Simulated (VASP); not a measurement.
## PbSe (Clausthalite) with r2SCAN: from relaxation to properties

Wanted: the relaxed cell of PbSe (Clausthalite) and its properties. The steps: full relaxation (r2SCAN), second relaxation, single point with fields (r2SCAN), bands along the symmetry lines (r2SCAN), density of states (r2SCAN), vibrations at Γ (r2SCAN) and independent-particle dielectric function (r2SCAN). Left out of this account: 1 further run (relaxation: a spoilt try). The start is a cell from a database of measured crystal structures.

Main program and level: VASP 6.6.1; r2SCAN; plane waves and PAW (Pb_d, Se).

### 1. The starting structure

Before any relaxation, the start is as follows. It takes space group Fm-3m (No. 225, cubic). The conventional cell has a = 6.121 Å, b = 6.121 Å, c = 6.121 Å, α = 90.00°, β = 90.00°, γ = 90.00°. Nearest to Pb lie 6 Se at 3.06 Å. Nearest to Se lie 6 Pb at 3.06 Å. Farther neighbours and most contacts between anions are not listed.

Coordinates:

```xyz
2
Lattice="0.0000 3.0606 3.0606 3.0606 0.0000 3.0606 3.0606 3.0606 0.0000" Properties=species:S:1:pos:R:3 pbc="T T T"
Pb    0.0000    0.0000    0.0000
Se    3.0606    3.0606    3.0606
```

### 2. Full relaxation (r2SCAN)

The start need not lie at this functional's minimum. ISIF = 3 frees volume, shape and positions, and EDIFFG sets the threshold on forces and stress at which the search stops. r2SCAN adds the kinetic-energy density, costs more than a GGA and is run with LASPH.

File INCAR:

```
SYSTEM = PbSe
PREC = Accurate
ENCUT = 400
EDIFF = 1E-06
NELM = 100
ISMEAR = 0
SIGMA = 0.05
LREAL = .FALSE.
ALGO = Normal
METAGGA = R2SCAN
LASPH = .TRUE.
NBANDS = 16
LORBIT = 11
LWAVE = .FALSE.
LCHARG = .FALSE.
KPAR = 2
IBRION = 2
NSW = 60
ISIF = 3
EDIFFG = -0.01
```

File POSCAR:

```
PbSe
1.0
    0.0000000000      3.0606500000      3.0606500000
    3.0606500000      0.0000000000      3.0606500000
    3.0606500000      3.0606500000      0.0000000000
Pb Se
1 1
Direct
    0.0000000000      0.0000000000      0.0000000000
    0.5000000000      0.5000000000      0.5000000000
```

File KPOINTS:

```
Automatic mesh
0
Gamma
6 6 6
0 0 0
```

PAW data sets: Pb_d and Se (PBE family, release 64).

Run with:

```
mpirun -np 2 vasp_std
```

Output:

```text
[banner, memory and clock lines left out]
running    2 mpi-ranks, on    1 nodes
 distrk:  each k-point on    1 cores,    2 groups
 distr:  one band on    1 cores,    1 groups

 POSCAR found type information on POSCAR PbSe
 POSCAR found :  2 types and       2 ions
|                                                                             |
|               ----> ADVICE to this user running VASP <----                  |
|                                                                             |
|     You enforced a specific xc type in the INCAR file but a different       |
|     [... a line on the potential file left out ...]
|     I HOPE YOU KNOW WHAT YOU ARE DOING!                                     |
|                                                                             |

 LDA part: xc-table for (None), standard interpolation
 POSCAR, INCAR and KPOINTS ok, starting setup
 FFT: planning ... GRIDC
 FFT: planning ... GRID_SOFT
 FFT: planning ... GRID
 WAVECAR not read
 entering main loop
       N       E                     dE             d eps       ncg     rms          rms(c)
DAV:   1     0.806397787105E+02    0.80640E+02   -0.83130E+03   512   0.108E+03
DAV:   2    -0.662936936215E+02   -0.14693E+03   -0.14218E+03   544   0.301E+02
DAV:   3    -0.764758906201E+02   -0.10182E+02   -0.10155E+02   696   0.845E+01
DAV:   4    -0.766583300338E+02   -0.18244E+00   -0.18241E+00   616   0.140E+01
DAV:   5    -0.766649109096E+02   -0.65809E-02   -0.65807E-02   720   0.234E+00    0.301E+00
DAV:   6    -0.719342297665E+02    0.47307E+01   -0.19394E+00   616   0.248E+01    0.221E+00
DAV:   7    -0.719176807697E+02    0.16549E-01   -0.22602E-01   608   0.409E+00    0.115E+00
DAV:   8    -0.719282715699E+02   -0.10591E-01   -0.15420E-02   680   0.152E+00    0.537E-01
DAV:   9    -0.719321577805E+02   -0.38862E-02   -0.67435E-03   576   0.993E-01    0.170E-01
DAV:  10    -0.719320051161E+02    0.15266E-03   -0.36773E-04   680   0.295E-01    0.638E-02
DAV:  11    -0.719320840920E+02   -0.78976E-04   -0.31517E-04   656   0.232E-01    0.371E-02
DAV:  12    -0.719320632551E+02    0.20837E-04   -0.61033E-05   680   0.123E-01    0.591E-03
DAV:  13    -0.719320634615E+02   -0.20639E-06   -0.63352E-06   672   0.323E-02
   1 F= -.71932063E+02 E0= -.71932063E+02  d E =-.719321E+02
 curvature:   0.00 expect dE= 0.000E+00 dE for cont linesearch  0.000E+00
 trial: gam= 0.00000 g(F)=  0.542E-60 g(S)=  0.193E-01 ort = 0.000E+00 (trialstep = 0.100E+01)
 search vector abs. value=  0.193E-01
 bond charge predicted
       N       E                     dE             d eps       ncg     rms          rms(c)
DAV:   1    -0.721670379198E+02   -0.23497E+00   -0.78739E+00   640   0.486E+01    0.262E+00
DAV:   2    -0.719695354928E+02    0.19750E+00   -0.41777E-01   664   0.106E+01    0.100E+00
DAV:   3    -0.719368513974E+02    0.32684E-01   -0.14341E-01   632   0.619E+00    0.189E-01
DAV:   4    -0.719373667080E+02   -0.51531E-03   -0.29440E-03   568   0.440E-01    0.140E-01
DAV:   5    -0.719375852833E+02   -0.21858E-03   -0.96545E-04   568   0.267E-01    0.346E-02
DAV:   6    -0.719375650660E+02    0.20217E-04   -0.13433E-04   648   0.109E-01    0.959E-03
DAV:   7    -0.719375655088E+02   -0.44280E-06   -0.24743E-05   608   0.681E-02    0.410E-03
DAV:   8    -0.719375664858E+02   -0.97702E-06   -0.52997E-06   664   0.315E-02
   2 F= -.71937566E+02 E0= -.71937566E+02  d E =-.550302E-02
 trial-energy change:   -0.005503  1 .order   -0.005781   -0.019312    0.007750
 step:   0.7007(harm=  0.7136)  dis= 0.00000  next Energy=   -71.938734 (dE=-0.667E-02)
 bond charge predicted
       N       E                     dE             d eps       ncg     rms          rms(c)
DAV:   1    -0.719596244718E+02   -0.22059E-01   -0.67794E-01   640   0.135E+01    0.797E-01
DAV:   2    -0.719414682409E+02    0.18156E-01   -0.37366E-02   680   0.327E+00    0.298E-01
DAV:   3    -0.719386621055E+02    0.28061E-02   -0.12278E-02   648   0.183E+00    0.606E-02
DAV:   4    -0.719387240162E+02   -0.61911E-04   -0.25623E-04   568   0.130E-01    0.442E-02
DAV:   5    -0.719387631136E+02   -0.39097E-04   -0.87731E-05   568   0.810E-02    0.930E-03
DAV:   6    -0.719387606288E+02    0.24848E-05   -0.11600E-05   632   0.308E-02    0.256E-03
DAV:   7    -0.719387593694E+02    0.12594E-05   -0.14931E-06   488   0.159E-02    0.118E-03
DAV:   8    -0.719387588863E+02    0.48308E-06   -0.38036E-07   304   0.820E-03
   3 F= -.71938759E+02 E0= -.71938759E+02  d E =-.669542E-02
 curvature:  -0.36 expect dE=-0.218E-06 dE for cont linesearch -0.218E-06
 trial: gam= 0.00000 g(F)=  0.468E-61 g(S)=  0.612E-06 ort =-0.109E-03 (trialstep = 0.940E+00)
 search vector abs. value=  0.612E-06
 reached required accuracy - stopping structural energy minimisation
```

Wall time 93 s (2 MPI ranks of AMD EPYC 7R43, shared host); peak memory 0.25 GiB.

Lines that name or quote the potential files are left out of all logs, and their timing lines are given in words.

From OUTCAR (step 2):

```text
ion  position               nearest neighbor table
   1  0.000  0.000  0.000-   2 3.06   2 3.06   2 3.06   2 3.06   2 3.06   2 3.06
   2  0.500  0.500  0.500-   1 3.06   1 3.06   1 3.06   1 3.06   1 3.06   1 3.06

  LATTYP: Found a face centered cubic cell.
 ALAT       =     6.1213000000

 Subroutine GETGRP returns: Found 48 space group operations
 (whereof 48 operations were pure point group operations)

The static configuration has the point symmetry O_h .

 Found     16 irreducible k-points:

   k-points           NKPTS =     16   k-points in BZ     NKDIM =     16   number of bands    NBANDS=     16

   dimension x,y,z NGX =    28 NGY =   28 NGZ =   28
   dimension x,y,z NGXF=    56 NGYF=   56 NGZF=   56

   ENCUT  =  400.0 eV  29.40 Ry    5.42 a.u.   7.06  7.06  7.06*2*pi/ulx,y,z

   NELECT =      20.0000    total number of electrons

 k-points in reciprocal lattice and weights: Automatic mesh
   0.00000000  0.00000000  0.00000000       0.005
   0.16666667  0.00000000  0.00000000       0.037
   0.33333333  0.00000000  0.00000000       0.037
   0.50000000  0.00000000  0.00000000       0.019
   0.16666667  0.16666667  0.00000000       0.028
   0.33333333  0.16666667  0.00000000       0.111
   0.50000000  0.16666667  0.00000000       0.111
  -0.33333333  0.16666667  0.00000000       0.111
  -0.16666667  0.16666667  0.00000000       0.056
[...]
-0.33333333  0.33333333  0.16666667       0.111
  -0.33333333  0.50000000  0.16666667       0.056

 average (electrostatic) potential at core
       1 -98.8001       2 -57.4815

 E-fermi :   4.7833

 k-point     1 :       0.0000    0.0000    0.0000
  band No.  band energies     occupation
    ...
      6      -9.3305      2.00000
      7      -1.8052      2.00000
      8       2.6879      2.00000
      9       2.6879      2.00000
     10       2.6879      2.00000
     11       9.5729      0.00000
     12       9.5730      0.00000
     13       9.5730      0.00000
     14      11.6080      0.00000
     15      11.6080      0.00000
    ...

 k-point     2 :       0.1667    0.0000    0.0000
  band No.  band energies     occupation
    ...
      6      -9.1259      2.00000
      7      -2.4760      2.00000
      8       2.7616      2.00000
      9       2.7616      2.00000
     10       3.1643      2.00000
     11       8.0171      0.00000
     12       8.5299      0.00000
     13       8.5299      0.00000
     14      11.3828      0.00000
     15      12.1913      0.00000
    ...

 k-point     3 :       0.3333    0.0000    0.0000
  band No.  band energies     occupation
    ...
      6      -8.6232      2.00000
      7      -3.6941      2.00000
      8       2.9555      2.00000
      9       2.9555      2.00000
     10       3.9670      2.00000
     11       6.2104      0.00000
     12       7.1467      0.00000
     13       7.1467      0.00000
     14      12.1508      0.00000
     15      13.6733      0.00000
    ...

  Total       -0.0029086     -0.0029086     -0.0029086      0.0000000      0.0000000     -0.0000000
  in kB       -0.0791755     -0.0791755     -0.0791755      0.0000000      0.0000000     -0.0000000
  external PRESSURE =      -0.0791755 kB  Pullay stress =       0.0000000 kB

  energy-cutoff  :      400.00
  volume of cell :       58.86
      direct lattice vectors                 reciprocal lattice vectors
    -0.000000000  3.087373666  3.087373666    -0.161949946  0.161949946  0.161949946
     3.087373666  0.000000000  3.087373666     0.161949946 -0.161949946  0.161949946
     3.087373666  3.087373666  0.000000000     0.161949946  0.161949946 -0.161949946

 POSITION                                       TOTAL-FORCE (eV/Angst)
 -----------------------------------------------------------------------------------
      0.00000      0.00000      0.00000        -0.000000     -0.000000      0.000000
      3.08737      3.08737      3.08737         0.000000      0.000000     -0.000000
 -----------------------------------------------------------------------------------
    total drift:                               -0.000000      0.000000      0.000000

  FREE ENERGIE OF THE ION-ELECTRON SYSTEM (eV)
  ---------------------------------------------------
  free  energy   TOTEN  =       -71.9387588863 eV

  energy  without entropy=      -71.9387588863  energy(sigma->0) =      -71.93875889

 reached required accuracy - stopping structural energy minimisation

 total charge
# of ion       s       p       d       tot
------------------------------------------
    1        1.476   0.502   9.833  11.810
    2        1.461   2.386   0.016   3.862
--------------------------------------------------
tot          2.937   2.887   9.848  15.672

[... 3 further parts left out ...]
```

CONTCAR:

```
PbSe
   1.00000000000000
    -0.0000000000000000    3.0873736664824656    3.0873736664824656
     3.0873736664824656    0.0000000000000000    3.0873736664824656
     3.0873736664824656    3.0873736664824656    0.0000000000000000
  Pb              Se
     1     1
Direct
     0.0000000000000000    0.0000000000000000    0.0000000000000000
     0.5000000000000000    0.5000000000000000    0.5000000000000000
```

The gap is read on the k-mesh alone, so it is an upper bound where the band edges lie off the mesh. The PAW data sets were made with PBE, which is usual practice but a small mismatch for other functionals. The run keeps the 48 symmetry operations of its start, so it cannot find a distortion of lower symmetry.

Step by step:

| step | energy less that of the first step (eV) | largest force (eV/Å) | pressure (GPa) | volume (Å³) |
| --- | --- | --- | --- | --- |
| 1 | 0.0000 | 0.0000 | 1.44 | 57.34 |
| 2 | -0.0055 | 0.0000 | -0.56 | 59.51 |
| 3 | -0.0067 | 0.0000 | -0.01 | 58.86 |

```csv
"conventional cell, symmetrised",before,after,change
a (Å),6.121,6.175,+0.9 %
b (Å),6.121,6.175,+0.9 %
c (Å),6.121,6.175,+0.9 %
volume (Å³/atom),28.67,29.43,+2.6 %
```

The relaxed structure:

```xyz
2
Lattice="0.0000 3.0874 3.0874 3.0874 0.0000 3.0874 3.0874 3.0874 0.0000" Properties=species:S:1:pos:R:3 pbc="T T T"
Pb    0.0000    0.0000    0.0000
Se    3.0874    3.0874    3.0874
```

This step gave:

```yaml
electrons: 20
bands: 16
irreducible_k_points: 16
symmetry_operations: 48
free_energy_toten: -71.9388 eV
fermi_energy: 4.783 eV
pressure: -0.007918 GPa
metallic: no
valence_top_at_k: 0.5, 0, 0
conduction_bottom_at_k: 0.5, 0, 0
least_direct_gap_at_k: 0.5, 0, 0
scf_cycles_over_all_ionic_steps: 29
gap_on_the_k_mesh: 0.6668 eV
least_direct_gap_on_the_k_mesh: 0.6668 eV
```

It ends with forces that vanish by symmetry and a pressure of -0.01 GPa. The volume lies +2.6 % from that of the database's start.

### 3. Second relaxation

The basis stayed that of the start cell while the cell moved. A rerun from the cell reached resets it; the error of the finite cutoff stays.

INCAR is that of step 2.

File POSCAR:

```
PbSe
1.0
    0.0000000000      3.0873736665      3.0873736665
    3.0873736665      0.0000000000      3.0873736665
    3.0873736665      3.0873736665      0.0000000000
Pb Se
1 1
Direct
    0.0000000000      0.0000000000      0.0000000000
    0.5000000000      0.5000000000      0.5000000000
```

KPOINTS is that of step 2.

Run with:

```
mpirun -np 2 vasp_std
```

Output:

```text
[banner, memory and clock lines left out]
running    2 mpi-ranks, on    1 nodes
 distrk:  each k-point on    1 cores,    2 groups
 distr:  one band on    1 cores,    1 groups

 POSCAR found type information on POSCAR PbSe
 POSCAR found :  2 types and       2 ions
 [... a notice as in an earlier step ...]

 LDA part: xc-table for (None), standard interpolation
 POSCAR, INCAR and KPOINTS ok, starting setup
 FFT: planning ... GRIDC
 FFT: planning ... GRID_SOFT
 FFT: planning ... GRID
 WAVECAR not read
 entering main loop
       N       E                     dE             d eps       ncg     rms          rms(c)
DAV:   1     0.838201545131E+02    0.83820E+02   -0.86002E+03   512   0.106E+03
DAV:   2    -0.661116495106E+02   -0.14993E+03   -0.14587E+03   560   0.307E+02
DAV:   3    -0.764917034382E+02   -0.10380E+02   -0.10296E+02   664   0.858E+01
DAV:   4    -0.766864071256E+02   -0.19470E+00   -0.19467E+00   632   0.143E+01
DAV:   5    -0.766935512946E+02   -0.71442E-02   -0.71441E-02   728   0.239E+00    0.295E+00
DAV:   6    -0.719388549209E+02    0.47547E+01   -0.19973E+00   592   0.248E+01    0.218E+00
DAV:   7    -0.719239579398E+02    0.14897E-01   -0.23690E-01   648   0.412E+00    0.112E+00
DAV:   8    -0.719354008569E+02   -0.11443E-01   -0.15366E-02   664   0.154E+00    0.527E-01
DAV:   9    -0.719396703559E+02   -0.42695E-02   -0.78442E-03   624   0.105E+00    0.176E-01
DAV:  10    -0.719395027288E+02    0.16763E-03   -0.37611E-04   664   0.291E-01    0.737E-02
DAV:  11    -0.719395930289E+02   -0.90300E-04   -0.45191E-04   688   0.278E-01    0.470E-02
DAV:  12    -0.719395608914E+02    0.32138E-04   -0.93914E-05   664   0.146E-01    0.687E-03
DAV:  13    -0.719395610349E+02   -0.14354E-06   -0.82455E-06   728   0.358E-02
   1 F= -.71939561E+02 E0= -.71939561E+02  d E =-.719396E+02
 curvature:   0.00 expect dE= 0.000E+00 dE for cont linesearch  0.000E+00
 trial: gam= 0.00000 g(F)=  0.123E-60 g(S)=  0.472E-06 ort = 0.000E+00 (trialstep = 0.100E+01)
 search vector abs. value=  0.472E-06
 reached required accuracy - stopping structural energy minimisation
```

Elapsed: 34 s, on 2 MPI ranks; peak memory 0.25 GiB; 66 s of CPU time.

Parts of OUTCAR (step 3):

```text
  LATTYP: Found a face centered cubic cell.
 ALAT       =     6.1747473330

The static configuration has the point symmetry O_h .

 Found     16 irreducible k-points:

   ENCUT  =  400.0 eV  29.40 Ry    5.42 a.u.   7.12  7.12  7.12*2*pi/ulx,y,z

   NELECT =      20.0000    total number of electrons

 E-fermi :   4.7832

 k-point     1 :       0.0000    0.0000    0.0000
  band No.  band energies     occupation
    ...
      6      -9.3303      2.00000
      7      -1.8051      2.00000
      8       2.6880      2.00000
      9       2.6880      2.00000
     10       2.6880      2.00000
     11       9.5730      0.00000
     12       9.5730      0.00000
     13       9.5730      0.00000
     14      11.6081      0.00000
     15      11.6081      0.00000
    ...

 k-point     2 :       0.1667    0.0000    0.0000
  band No.  band energies     occupation
    ...
      6      -9.1257      2.00000
      7      -2.4759      2.00000
      8       2.7617      2.00000
      9       2.7617      2.00000
     10       3.1644      2.00000
     11       8.0172      0.00000
     12       8.5299      0.00000
     13       8.5300      0.00000
     14      11.3828      0.00000
     15      12.1914      0.00000
    ...

  Total        0.0025549      0.0025549      0.0025549      0.0000000      0.0000000     -0.0000000
  in kB        0.0695474      0.0695474      0.0695474      0.0000000      0.0000000     -0.0000000
  external PRESSURE =       0.0695474 kB  Pullay stress =       0.0000000 kB

  energy-cutoff  :      400.00
  volume of cell :       58.86
      direct lattice vectors                 reciprocal lattice vectors
     0.000000000  3.087373667  3.087373667    -0.161949946  0.161949946  0.161949946
     3.087373667  0.000000000  3.087373667     0.161949946 -0.161949946  0.161949946
     3.087373667  3.087373667  0.000000000     0.161949946  0.161949946 -0.161949946

 POSITION                                       TOTAL-FORCE (eV/Angst)
 -----------------------------------------------------------------------------------
      0.00000      0.00000      0.00000        -0.000000     -0.000000     -0.000000
      3.08737      3.08737      3.08737         0.000000      0.000000      0.000000
 -----------------------------------------------------------------------------------
    total drift:                               -0.000000      0.000000      0.000000

  FREE ENERGIE OF THE ION-ELECTRON SYSTEM (eV)
  ---------------------------------------------------
  free  energy   TOTEN  =       -71.9395610349 eV

  energy  without entropy=      -71.9395610349  energy(sigma->0) =      -71.93956103

 total charge
# of ion       s       p       d       tot
------------------------------------------
    1        1.476   0.502   9.833  11.810
    2        1.460   2.386   0.016   3.862
--------------------------------------------------
tot          2.937   2.887   9.848  15.672

[... 5 parts as in an earlier step ...]

[... 6 further parts left out ...]
```

Little changed from the start: no atom moved by 0.005 Å and no cell edge by 0.1 %.

Numbers from this step:

| Quantity | Value |
| --- | --- |
| free energy (TOTEN) | -71.9396 eV |
| pressure | 0.006955 GPa |
| SCF cycles over all ionic steps | 13 |
| gap on the k-mesh | 0.6666 eV |
| least direct gap on the k-mesh | 0.6666 eV |

It ends with forces that vanish by symmetry and a pressure of 0.01 GPa. The volume moved by under 0.01 %: the run met its threshold at the first step.

(Continued in part 2 of 4.)

[Lines on the potential files, build, host, timing and source positions are cut from VASP's logs without a mark.]

[Logs are printed without paths, hosts, clocks, repeated set-up lines and the standing remarks that a program may print on its own settings, such as how far it seeks lower states.]

[Hosts, paths, dates, database ids (printed as entryN), source tags and the programs' standing remarks are cut or masked in the printed files.]

[A measured line is paired with the nearest computed mode of its activity, which favours agreement.]

[In band tables of VASP the shares of atoms and orbitals are scaled to a sum of 1 inside the atoms' spheres.]
